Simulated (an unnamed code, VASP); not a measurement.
# AlCo in two plane-wave programs, part 2 of 2

One calculation is typed for both programs; each brings its own data sets. How far apart do they land? The structure shown is the end of the unnamed-code relaxation below.

VASP 6.6.1 and the unnamed code.

So far. Step 3 (VASP: single point, LDA, pair 1): The run ends at a pressure of 3.62 GPa.

### Step 6. VASP: single point, LDA, pair 2 (continued)

Level of this step: LDA, no spin polarisation; plane waves and PAW (Al, Co) (VASP).

Numbers of over 12 decimals in the logs are rounded to 6 here.

Parts of OUTCAR (step 6):

```text
  Total        0.9191314      0.9191314      0.0500876      0.8685649      0.0000000      0.0000000
  in kB       68.7446780     68.7446780      3.7462062     64.9626536      0.0000000      0.0000000
  external PRESSURE =      47.0785207 kB  Pullay stress =       0.0000000 kB

 POSITION                                       TOTAL-FORCE (eV/Angst)
 -----------------------------------------------------------------------------------
      0.00000      0.00000      0.00000         0.000000      0.000000      0.000000
      1.34080      1.34080      1.42985        -0.000000      0.000000      0.000000
 -----------------------------------------------------------------------------------
    total drift:                                0.000000      0.000000     -0.000000

  FREE ENERGIE OF THE ION-ELECTRON SYSTEM (eV)
  ---------------------------------------------------
  free  energy   TOTEN  =       -13.6714236816 eV

  energy  without entropy=      -13.6702444971  energy(sigma->0) =      -13.67103062

[... 1 part as in an earlier step ...]

[... 2 further parts left out ...]
[key lines of the parts left out:]
E-fermi :  11.3113
```

The run ends at a pressure of 4.71 GPa.

### Step 7. Comparison

What differs besides the data sets and the points named for the pairs above, as far as they apply: the data sets hold 20 valence electrons in the unnamed code (on its PAW soft_1 files) and 12 in VASP. Total energies have different zeros and are not compared.

The two programs side by side:

```tsv
quantity	unnamed code	VASP	difference
pressure (GPa)	4.33	4.71	-0.38
```

### Step 8. The unnamed code: relaxation, LDA

This run makes the geometry at which the two programs are then compared. The cell compared in this pair holds 21.69 Å³, against 21.42 Å³ for the pair before.

The structure compared here is the end of the unnamed-code relaxation.

Input file input.yaml:

```yaml
crystal:
  lattice:
    - [2.7793675403, -0.0139666711, 0.0]
    - [-0.0139666711, 2.7793675403, 0.0]
    - [0.0, 0.0, 2.7933342113]
  atoms:
    - { symbol: Al, position: [0.0, 0.0, 0.0] }
    - { symbol: Co, position: [0.5, 0.5, 0.5] }
  conventional_axes: [[1, 1, 0], [-1, 1, 0], [0, 0, 1]]
kpoints:
  mp_grid: { grid: [16, 16, 16] }
hamiltonian:
  xc: lda
  pseudopotentials: { kind: paw, paw: { folder: soft_1 }, xc_functional: pbe }
scf:
  occupations: { method: methfessel_paxton, width: 0.2 }
output:
  forces: true
  stress: true
  eigenvalues: true
relax:
  adjacent_minimum: "off"
  f_tol: 0.001
  max_steps: 60
  cell: { stress_tol: 0.01, fix: [a, angles] }
```

Started as:

```
$ dft run input.yaml --threads 4 --pin off --max-ram 10240MiB --backend cpu --events-out ev --progress --plain --runs-dir out
```

What it wrote:

```text
[...]
Crystal: 2 atoms, lattice volume = 21.578 Å³
Basis set: ecut = 420 eV, 437 PW (Γ)
Bands: 14, of which v1, the nominal top of the filled ones, is band 10 counted from 1 (9 counted from 0)
Symmetry: 8 space group operations
[...]
k-points: 657 of 4096
[...]
k-point 656: bands = [... 6 lower, 11.0731, 15.0213, 15.0582, 17.6091, 17.6462, 17.7705, 19.9196, 20.9591]
--- Relaxed structure (4 steps of the walk, 4 accepted, 1 SCFs on fresh bases) ---
[...]
cell:  # Å, volume = 21.6870 Å³
    - [2.779693, -0.014292, 0.0]
    - [-0.014292, 2.779693, 0.0]
    - [0.0, 0.0, 2.806842]
  atoms:
    - { symbol: Al, position: [0, 0, 0] }
    - { symbol: Co, position: [0.5, 0.5, 0.500000] }
[key lines of the parts left out:]
SCF converged after 5 iterations
Free energy (F): -5576.998866 eV
Fermi energy:    15.294464 eV
P = ⅓ Tr σ = 1.0850 GPa (10.850 kbar)
```

The job ended after 11 s (4 threads of Arm Neoverse V2, shared host; peak memory 0.5 GiB).

### Step 9. VASP: single point, LDA, pair 3

The same cell, functional (in two slightly different forms), mesh and smearing now go to VASP, with its own data sets.

Input file INCAR:

```
SYSTEM = AlCo
PREC = Accurate
ENCUT = 600
EDIFF = 1E-06
NELM = 120
ISMEAR = 1
SIGMA = 0.2
LREAL = .FALSE.
ALGO = Normal
GGA = CA
NBANDS = 12
LASPH = .TRUE.
LORBIT = 11
LWAVE = .FALSE.
LCHARG = .FALSE.
ISIF = 2
GGA_COMPAT = .FALSE.
KPAR = 2
```

Input file POSCAR:

```
AlCo
1.0
    2.7796930207     -0.0142921515      0.0000000000
   -0.0142921515      2.7796930207      0.0000000000
    0.0000000000      0.0000000000      2.8068415211
Al Co
1 1
Direct
    0.0000000000      0.0000000000      0.0000000000
    0.5000000000      0.5000000000      0.5000000000
```

Input file KPOINTS:

```
Automatic mesh
0
Gamma
16 16 16
0 0 0
```

The projector-augmented-wave data sets are Al and Co (LDA family, release 64).

Started as:

```
$ mpirun -np 2 vasp_std
```

What it wrote:

```text
[... set-up lines as in an earlier step ...]
 entering main loop
       N       E                     dE             d eps       ncg     rms          rms(c)
DAV:   1     0.399234401041E+02    0.39923E+02   -0.59675E+03 15916   0.122E+03
DAV:   2    -0.135629624509E+02   -0.53486E+02   -0.49377E+02 16224   0.195E+02
DAV:   3    -0.153450500985E+02   -0.17821E+01   -0.17656E+01 19068   0.420E+01
DAV:   4    -0.153709614725E+02   -0.25911E-01   -0.25901E-01 17612   0.454E+00
[...]
DAV:  11    -0.137057373875E+02    0.15781E-04   -0.14522E-05 20168   0.324E-02    0.910E-03
DAV:  12    -0.137057363645E+02    0.10230E-05   -0.13731E-06 12548   0.124E-02    0.661E-03
DAV:  13    -0.137057363272E+02    0.37271E-07   -0.21772E-07  9236   0.489E-03
   1 F= -.13705736E+02 E0= -.13706251E+02  d E =0.154498E-02
```

Parts of OUTCAR (step 9):

```text
  Total        0.2683142      0.2683142      0.0505488      0.2202783      0.0000000      0.0000000
  in kB       19.8223048     19.8223048      3.7344036     16.2735462      0.0000000      0.0000000
  external PRESSURE =      14.4596711 kB  Pullay stress =       0.0000000 kB

 POSITION                                       TOTAL-FORCE (eV/Angst)
 -----------------------------------------------------------------------------------
      0.00000      0.00000      0.00000        -0.000000      0.000000      0.000000
      1.38270      1.38270      1.40342         0.000000      0.000000      0.000000
 -----------------------------------------------------------------------------------
    total drift:                                0.000000     -0.000000     -0.000000

  FREE ENERGIE OF THE ION-ELECTRON SYSTEM (eV)
  ---------------------------------------------------
  free  energy   TOTEN  =       -13.7057363272 eV

  energy  without entropy=      -13.7072813082  energy(sigma->0) =      -13.70625132

[... 1 part as in an earlier step ...]

[... 2 further parts left out ...]
[key lines of the parts left out:]
E-fermi :  11.2051
```

The run ends at a pressure of 1.45 GPa.

### Step 10. Comparison

What differs besides the data sets and the points named for the pairs above, as far as they apply: the data sets hold 20 valence electrons in the unnamed code (on its PAW soft_1 files) and 12 in VASP. Total energies have different zeros and are not compared.

Compared:

```tsv
quantity	unnamed code	VASP	difference
pressure (GPa)	1.09	1.45	-0.36
```

### Step 11. Summary of results

```yaml
difference_in_pressure_single_point_lda_pair_1: -0.37 GPa
difference_in_pressure_single_point_lda_pair_2: -0.38 GPa
difference_in_pressure_single_point_lda_pair_3: -0.36 GPa
```

The difference in pressure is -0.38 GPa (single point, LDA, pair 2), within the 1 GPa picked in this series as the mark of a large difference. The data sets hold unlike numbers of valence electrons (20 in the unnamed code and 12 in VASP), so part of the differences may come from the potentials. 13 further pairs of this series are not shown here. How closely two codes agree says nothing of how well the functional describes the real material.

[Lines on the potential files, build, host, timing and source positions are cut from VASP's logs without a mark.]

[Logs are printed without paths, hosts, clocks, repeated set-up lines and the standing remarks that a program may print on its own settings, such as how far it seeks lower states.]

[Hosts, paths, dates, database ids (printed as entryN), source tags and the programs' standing remarks are cut or masked in the printed files.]

[VASP runs that did not converge can be left out without a line of their own.]
